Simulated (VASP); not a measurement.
# LiCd (Fd-3m) in VASP: further runs, part 2 of 2

VASP 6.6.1. The steps go on from the part before.

## 3. Single point, r2SCAN

This run uses another cell than the first one, of 19.00 Å³/atom, 1.027 times its volume.

POSCAR

```
LiCd
1.0
    0.0000000000      3.3617820415      3.3617820415
    3.3617820415      0.0000000000      3.3617820415
    3.3617820415      3.3617820415      0.0000000000
Li Cd
2 2
Direct
    0.2500000000      0.2500000000      0.2500000000
    0.0000000000      0.0000000000      0.0000000000
    0.7500000000      0.7500000000      0.7500000000
    0.5000000000      0.5000000000      0.5000000000
```

INCAR.step1

```
SYSTEM = LiCd
PREC = Accurate
ENCUT = 520
ISMEAR = -1
SIGMA = 0.1
LREAL = .False.
LASPH = .True.
NELM = 60
NBANDS = 23
GGA = PE
ALGO = Normal
EDIFF = 1E-4
LWAVE = .True.
LCHARG = .False.
```

INCAR.step2

```
SYSTEM = LiCd
PREC = Accurate
ENCUT = 520
EDIFF = 1E-6
ISMEAR = -1
SIGMA = 0.1
LREAL = .False.
LASPH = .True.
NELM = 60
ALGO = Normal
ISIF = 2
LWAVE = .False.
LCHARG = .False.
METAGGA = R2SCAN
LMIXTAU = .True.
NBANDS = 23
ISTART = 1
```

KPOINTS

```
Automatic mesh
0
Gamma
  6 6 6
  0 0 0
```

Potentials or basis: VASP PAW PBE potentials, release 64 (Li_sv, Cd).

Run with:

```sh
cat potpaw_PBE.64/Li_sv/POTCAR potpaw_PBE.64/Cd/POTCAR > POTCAR
cp INCAR.step1 INCAR
mpirun -np 1 vasp_std > vasp.out
cp INCAR.step2 INCAR
mpirun -np 1 vasp_std > vasp.out
```

OUTCAR:

```text
SYSTEM = LiCd
   PREC = Accurate
   ENCUT = 520
   EDIFF = 1E-6
   ISMEAR = -1
   LREAL = .False.
   LASPH = .True.
   NELM = 60
   ISIF = 2
   METAGGA = R2SCAN
   ISTART = 1

 ion  position               nearest neighbor table
   1  0.250  0.250  0.250-   4 2.91   4 2.91   4 2.91   4 2.91
   2  0.000  0.000  0.000-   3 2.91   3 2.91   3 2.91   3 2.91
   3  0.750  0.750  0.750-   4 2.91   4 2.91   4 2.91   2 2.91   4 2.91   2 2.91   2 2.91   2 2.91

   4  0.500  0.500  0.500-   1 2.91   1 2.91   1 2.91   1 2.91   3 2.91   3 2.91   3 2.91   3 2.91

  LATTYP: Found a face centered cubic cell.
 ALAT       =     6.7235640830

  Lattice vectors:

 A1 = (   0.0000000000,   3.3617820415,   3.3617820415)
 A2 = (   3.3617820415,   0.0000000000,   3.3617820415)
 A3 = (   3.3617820415,   3.3617820415,   0.0000000000)

Analysis of symmetry for initial positions (statically):
=====================================================================
 Subroutine PRICEL returns:
 Original cell was already a primitive cell.

[... 163 lines left out ...]

  energy without entropy =      -46.01980163  energy(sigma->0) =      -46.04586188

 E-fermi :   1.9275     XC(G=0): -10.2244

 val. band max:        1.9036549424   @ k =   0.5000   0.1667   0.0000
 cond. band min:       1.9284690127   @ k =  -0.1667   0.1667   0.0000
 fundamental gap:      0.0248140703
 Fermi energy:         1.9274870659

 k-point     1 :       0.0000    0.0000    0.0000
  band No.  band energies     occupation
      1     -46.2424      2.00000
      2     -46.2215      2.00000
      3      -7.4279      2.00000
      4      -7.4279      2.00000
      5      -7.4279      2.00000
      6      -7.4018      2.00000
[... 405 lines left out ...]
     22      12.0969      0.00000
     23      13.2150      0.00000

------------------------ aborting loop because EDIFF is reached ----------------------------------------

  FORCE on cell =-STRESS in cart. coord.  units (eV):
  Direction    XX          YY          ZZ          XY          YZ          ZX
  --------------------------------------------------------------------------------------
  -------------------------------------------------------------------------------------
  Total       -0.4200638     -0.4200638     -0.4200638     -0.0000000     -0.0000000     -0.0000000
  in kB       -8.8570117     -8.8570117     -8.8570117     -0.0000000     -0.0000000     -0.0000000
  external PRESSURE =      -8.8570117 kB  Pullay stress =       0.0000000 kB

 VOLUME and BASIS-vectors are now :
 -----------------------------------------------------------------------------
  energy-cutoff  :      520.00
  volume of cell :       75.99
      direct lattice vectors                 reciprocal lattice vectors
     0.000000000  3.361782042  3.361782042    -0.148730642  0.148730642  0.148730642
     3.361782042  0.000000000  3.361782042     0.148730642 -0.148730642  0.148730642
     3.361782042  3.361782042  0.000000000     0.148730642  0.148730642 -0.148730642

 POSITION                                       TOTAL-FORCE (eV/Angst)
 -----------------------------------------------------------------------------------
      1.68089      1.68089      1.68089         0.000000     -0.000000      0.000000
      0.00000      0.00000      0.00000        -0.000000     -0.000000     -0.000000
      5.04267      5.04267      5.04267         0.000000      0.000000      0.000000
      3.36178      3.36178      3.36178        -0.000000     -0.000000     -0.000000
 -----------------------------------------------------------------------------------
    total drift:                                0.000000      0.000000      0.000000

  FREE ENERGIE OF THE ION-ELECTRON SYSTEM (eV)
  ---------------------------------------------------
  free  energy   TOTEN  =       -46.0719221379 eV

  energy  without entropy=      -46.0198016273  energy(sigma->0) =      -46.04586188
```

Wall time 94 s (1 thread of AMD EPYC 9R45 (Zen 5), shared host); peak memory 0.19 GiB.

Results:

- Free energy: -46.0719 eV
- Band gap on the k mesh: none (metal or under the smearing width)

Caveat: the cutoff is under 1.25 times the usual one of these potentials, so pressure, stress and relaxed cells hold a basis-set (Pulay) error; the PAW data sets were made with another functional, which shifts forces and pressure a little.

## 4. Single point, r2SCAN

This run uses another cell than the first one, of 19.49 Å³/atom, 1.053 times its volume.

POSCAR

```
LiCd
1.0
    0.0000000000      3.3906399513      3.3906399513
    3.3906399513      0.0000000000      3.3906399513
    3.3906399513      3.3906399513      0.0000000000
Li Cd
2 2
Direct
    0.2500000000      0.2500000000      0.2500000000
    0.0000000000      0.0000000000      0.0000000000
    0.7500000000      0.7500000000      0.7500000000
    0.5000000000      0.5000000000      0.5000000000
```

INCAR.step1

```
ALGO = Normal
EDIFF = 1E-4
ENCUT = 520
GGA = PE
ISMEAR = -1
LASPH = T
LCHARG = F
LREAL = F
LWAVE = T
NBANDS = 23
NELM = 100
PREC = Accurate
SIGMA = 0.1
```

INCAR.step2

```
ALGO = Normal
EDIFF = 1E-7
ENCUT = 520
ISIF = 2
ISMEAR = -1
ISTART = 1
LASPH = T
LCHARG = F
LMIXTAU = T
LREAL = F
LWAVE = F
METAGGA = R2SCAN
NBANDS = 23
NELM = 100
PREC = Accurate
SIGMA = 0.1
```

KPOINTS

```
k-points
0
Gamma
  6 6 6
```

Potentials or basis: VASP PAW PBE potentials, release 64 (Li_sv, Cd).

Run with:

```sh
cat potpaw_PBE.64/Li_sv/POTCAR potpaw_PBE.64/Cd/POTCAR > POTCAR
cp INCAR.step1 INCAR
mpirun -np 1 vasp_std > vasp.out
cp INCAR.step2 INCAR
mpirun -np 1 vasp_std > vasp.out
```

OUTCAR:

```text
EDIFF = 1E-7
   ENCUT = 520
   ISIF = 2
   ISMEAR = -1
   ISTART = 1
   LASPH = T
   LREAL = F
   METAGGA = R2SCAN
   NELM = 100
   PREC = Accurate

 ion  position               nearest neighbor table
   1  0.250  0.250  0.250-   4 2.94   4 2.94   4 2.94   4 2.94
   2  0.000  0.000  0.000-   3 2.94   3 2.94   3 2.94   3 2.94
   3  0.750  0.750  0.750-   4 2.94   4 2.94   4 2.94   2 2.94   4 2.94   2 2.94   2 2.94   2 2.94

   4  0.500  0.500  0.500-   1 2.94   1 2.94   1 2.94   1 2.94   3 2.94   3 2.94   3 2.94   3 2.94

  LATTYP: Found a face centered cubic cell.
 ALAT       =     6.7812799026

  Lattice vectors:

 A1 = (   0.0000000000,   3.3906399513,   3.3906399513)
 A2 = (   3.3906399513,   0.0000000000,   3.3906399513)
 A3 = (   3.3906399513,   3.3906399513,   0.0000000000)

Analysis of symmetry for initial positions (statically):
=====================================================================
 Subroutine PRICEL returns:
 Original cell was already a primitive cell.

 Routine SETGRP: Setting up the symmetry group for a
 face centered cubic supercell.

 Subroutine GETGRP returns: Found 48 space group operations
 (whereof 24 operations were pure point group operations)
 out of a pool of 48 trial point group operations.

The static configuration has the point symmetry T_d .
 The point group associated with its full space group is O_h .

Analysis of symmetry for dynamics (positions and initial velocities):
=====================================================================
 Subroutine PRICEL returns:
 Original cell was already a primitive cell.

 Routine SETGRP: Setting up the symmetry group for a
 face centered cubic supercell.

 Subroutine GETGRP returns: Found 48 space group operations
 (whereof 24 operations were pure point group operations)
[... 113 lines left out ...]
   ISMEAR =    -1;   SIGMA  =   0.10  broadening in eV -4-tet -1-fermi 0-gaus
   EFERMI_NEDOS =   21; number of points for ismear=-14 and -15
   IALGO  =     38    algorithm
   IMIX   =      4    mixing-type and parameters
     AMIX     =   0.40;   BMIX     =  1.00
     AMIX_MAG =   1.60;   BMIX_MAG =  1.00
  volume/ion in A,a.u.               =      19.49       131.53
  Fermi-wavevector in a.u.,A,eV,Ry     =   1.190758  2.250207 19.291769  1.417905
  Thomas-Fermi vector in A             =   2.326836
   LORBIT       =      0    0 simple, 1 ext, 2 COOP (PROOUT), +10 PAW based schemes
   METAGGA = R2SCAN    functional components
   LHFCALC =     F    Hartree Fock is set to
   AEXX    =    0.0000 exact exchange contribution
   IVDW    =     0    specifies the selected vdW correction
   LEPSILON=     F    determine dielectric tensor
   LRPA    =     F    only Hartree local field effects (RPA)
 non-spin polarized calculation
  energy-cutoff  :      520.00
  volume of cell :       77.96
 maximum number of plane-waves:      2126
   NGX = 17   NGY = 17   NGZ = 17

 number of electron      29.9999989 magnetization

 Free energy of the ion-electron system (eV)
  ---------------------------------------------------
  ext. energy  EPLUGINS =         0.00000000
  ---------------------------------------------------
  free energy    TOTEN  =       -46.05651416 eV

  energy without entropy =      -46.00423077  energy(sigma->0) =      -46.03037246

 E-fermi :   1.8048     XC(G=0): -10.1050

 val. band max:        1.7712588666   @ k =   0.5000   0.1667   0.0000
 cond. band min:       1.8050706160   @ k =  -0.1667   0.1667   0.0000
 fundamental gap:      0.0338117494
 Fermi energy:         1.8047719820

 k-point     1 :       0.0000    0.0000    0.0000
  band No.  band energies     occupation
      1     -46.4184      2.00000
      2     -46.3994      2.00000
      3      -7.4981      2.00000
      4      -7.4981      2.00000
      5      -7.4981      2.00000
      6      -7.4719      2.00000
[... 405 lines left out ...]
     22      11.8054      0.00000
     23      12.8960      0.00000

------------------------ aborting loop because EDIFF is reached ----------------------------------------

  FORCE on cell =-STRESS in cart. coord.  units (eV):
  Direction    XX          YY          ZZ          XY          YZ          ZX
  --------------------------------------------------------------------------------------
  -------------------------------------------------------------------------------------
  Total       -0.8888967     -0.8888967     -0.8888967     -0.0000000     -0.0000000     -0.0000000
  in kB      -18.2678257    -18.2678257    -18.2678257     -0.0000000     -0.0000000     -0.0000000
  external PRESSURE =     -18.2678257 kB  Pullay stress =       0.0000000 kB

 VOLUME and BASIS-vectors are now :
 -----------------------------------------------------------------------------
  energy-cutoff  :      520.00
  volume of cell :       77.96
      direct lattice vectors                 reciprocal lattice vectors
     0.000000000  3.390639951  3.390639951    -0.147464788  0.147464788  0.147464788
     3.390639951  0.000000000  3.390639951     0.147464788 -0.147464788  0.147464788
     3.390639951  3.390639951  0.000000000     0.147464788  0.147464788 -0.147464788

 POSITION                                       TOTAL-FORCE (eV/Angst)
 -----------------------------------------------------------------------------------
      1.69532      1.69532      1.69532        -0.000000      0.000000      0.000000
      0.00000      0.00000      0.00000        -0.000000      0.000000      0.000000
      5.08596      5.08596      5.08596         0.000000      0.000000      0.000000
      3.39064      3.39064      3.39064        -0.000000     -0.000000     -0.000000
 -----------------------------------------------------------------------------------
    total drift:                                0.000000      0.000000      0.000000

  FREE ENERGIE OF THE ION-ELECTRON SYSTEM (eV)
  ---------------------------------------------------
  free  energy   TOTEN  =       -46.0565141566 eV

  energy  without entropy=      -46.0042307656  energy(sigma->0) =      -46.03037246
```

OUTCAR.step1:

```text
EDIFF = 1E-4
   ENCUT = 520
   GGA = PE
   ISMEAR = -1
   LASPH = T
[... 635 lines left out ...]
      1.69532      1.69532      1.69532        -0.000000      0.000000     -0.000000
      0.00000      0.00000      0.00000        -0.000000      0.000000     -0.000000
      5.08596      5.08596      5.08596         0.000000      0.000000      0.000000
      3.39064      3.39064      3.39064        -0.000000     -0.000000     -0.000000
 -----------------------------------------------------------------------------------
    total drift:                                0.000000      0.000000      0.000000

  FREE ENERGIE OF THE ION-ELECTRON SYSTEM (eV)
  ---------------------------------------------------
  free  energy   TOTEN  =        -6.3615204988 eV

  energy  without entropy=       -6.3077965185  energy(sigma->0) =       -6.33465851
```

OSZICAR.step1:

```text
N       E                     dE             d eps       ncg     rms          rms(c)
DAV:   1     0.201928858471E+03    0.20193E+03   -0.13982E+04   736   0.130E+03
DAV:   2     0.366300373581E+01   -0.19827E+03   -0.18992E+03   813   0.334E+02
DAV:   3    -0.656443913624E+01   -0.10227E+02   -0.10082E+02  1286   0.651E+01
DAV:   4    -0.680813521137E+01   -0.24370E+00   -0.24302E+00   890   0.830E+00
DAV:   5    -0.681585010865E+01   -0.77149E-02   -0.77146E-02  1034   0.110E+00    0.335E+00
DAV:   6    -0.639530506801E+01    0.42055E+00   -0.10380E+00   904   0.941E+00    0.295E+00
DAV:   7    -0.636794908068E+01    0.27356E-01   -0.64493E-02   891   0.147E+00    0.168E+00
DAV:   8    -0.636134020389E+01    0.66089E-02   -0.11712E-02   976   0.916E-01    0.122E-01
DAV:   9    -0.636152963206E+01   -0.18943E-03   -0.11479E-03   950   0.201E-01    0.610E-02
DAV:  10    -0.636152049885E+01    0.91332E-05   -0.84360E-05   650   0.637E-02
   1 F= -.63615205E+01 E0= -.63346585E+01  d E =-.537240E-01
```

It took 1.9 min on 1 thread of AMD EPYC 9R45 (Zen 5), shared host; peak memory 0.19 GiB.

What came out:

```yaml
Free_energy: -46.0565 eV
Band_gap_on_the_k_mesh: none (metal or under the smearing width)
```

Levels at points of the mesh, in eV from the Fermi level:
| k point | band 13 | band 14 | band 15 | band 16 | band 17 | band 18 |
| --- | --- | --- | --- | --- | --- | --- |
| (0.00, 0.00, 0.00) | -7.25 | 3.39 | 3.39 | 3.39 | 3.44 | 3.44 |
| (0.50, 0.00, 0.00) | -5.24 | -3.60 | 1.67 | 1.67 | 3.10 | 3.10 |
| (0.50, 0.50, 0.00) | -3.87 | -3.87 | -0.88 | -0.88 | 2.52 | 2.52 |

Caveat: the cutoff is under 1.25 times the usual one of these potentials, so pressure, stress and relaxed cells hold a basis-set (Pulay) error; the PAW data sets were made with another functional, which shifts forces and pressure a little.

## 5. Single point, r2SCAN

This run uses another cell than the first one, of 19.98 Å³/atom, 1.080 times its volume.

POSCAR

```
LiCd
1.0
    0.0000000000      3.4190148265      3.4190148265
    3.4190148265      0.0000000000      3.4190148265
    3.4190148265      3.4190148265      0.0000000000
Li Cd
2 2
Direct
    0.2500000000      0.2500000000      0.2500000000
    0.0000000000      0.0000000000      0.0000000000
    0.7500000000      0.7500000000      0.7500000000
    0.5000000000      0.5000000000      0.5000000000
```

INCAR.step1

```
SYSTEM = LiCd
PREC = Accurate
ENCUT = 520
ISMEAR = -1
SIGMA = 0.1
LREAL = .FALSE.
LASPH = .TRUE.
NELM = 100
NBANDS = 23
GGA = PE
ALGO = Normal
EDIFF = 1E-4
LWAVE = .TRUE.
LCHARG = .FALSE.
```

INCAR.step2

```
SYSTEM = LiCd
PREC = Accurate
ENCUT = 520
EDIFF = 1E-6
ISMEAR = -1
SIGMA = 0.1
LREAL = .FALSE.
LASPH = .TRUE.
NELM = 100
ALGO = Normal
ISIF = 2
LWAVE = .FALSE.
LCHARG = .FALSE.
METAGGA = R2SCAN
LMIXTAU = .TRUE.
NBANDS = 23
ISTART = 1
```

KPOINTS

```
regular mesh
0
G
  6 6 6
  0 0 0
```

Run with:

```sh
cat potpaw_PBE.64/Li_sv/POTCAR potpaw_PBE.64/Cd/POTCAR > POTCAR
cp INCAR.step1 INCAR
mpirun -np 1 vasp_std > vasp.out
cp INCAR.step2 INCAR
mpirun -np 1 vasp_std > vasp.out
```

Wall time 1.8 min (1 thread of AMD EPYC 9R45 (Zen 5), shared host); peak memory 0.19 GiB.

Results (log left out):

- Free energy: -46.0314 eV
- Band gap on the k mesh: none (metal or under the smearing width)

Levels at points of the mesh, in eV from the Fermi level:
| k point | band 12 | band 13 | band 14 | band 15 | band 16 | band 17 | band 18 | band 19 |
| --- | --- | --- | --- | --- | --- | --- | --- | --- |
| (0.00, 0.00, 0.00) | -8.47 | -7.15 | 3.33 | 3.33 | 3.33 | 3.38 | 3.38 | 3.38 |
| (0.50, 0.00, 0.00) | -8.48 | -5.18 | -3.55 | 1.65 | 1.65 | 3.05 | 3.05 | 3.26 |
| (0.50, 0.50, 0.00) | -8.44 | -3.83 | -3.83 | -0.84 | -0.84 | 2.42 | 2.42 | 9.47 |

Caveat: the cutoff is under 1.25 times the usual one of these potentials, so pressure, stress and relaxed cells hold a basis-set (Pulay) error; the PAW data sets were made with another functional, which shifts forces and pressure a little.

## 6. Summary

| cell | gap on the mesh (eV) |
| --- | --- |
| Fd-3m, 18.5 Å³/atom | none |
| Fd-3m, 19.0 Å³/atom | none |
| Fd-3m, 19.49 Å³/atom | none |
| Fd-3m, 19.98 Å³/atom | none |

Alike in all rows: task single point; level r2SCAN; potentials or basis VASP PAW PBE potentials, release 64 (Li_sv, Cd); no spin polarisation; k mesh 6 × 6 × 6; cutoff (eV) 520; smearing fermi-dirac 0.1 eV.

Every run on the cell as given and a fine mesh finds a metal.

Caveats: the cutoff is under 1.25 times the usual one of these potentials, so pressure, stress and relaxed cells hold a basis-set (Pulay) error; the PAW data sets were made with another functional, which shifts forces and pressure a little.

Absolute energies hang on the potentials; compare differences alone.
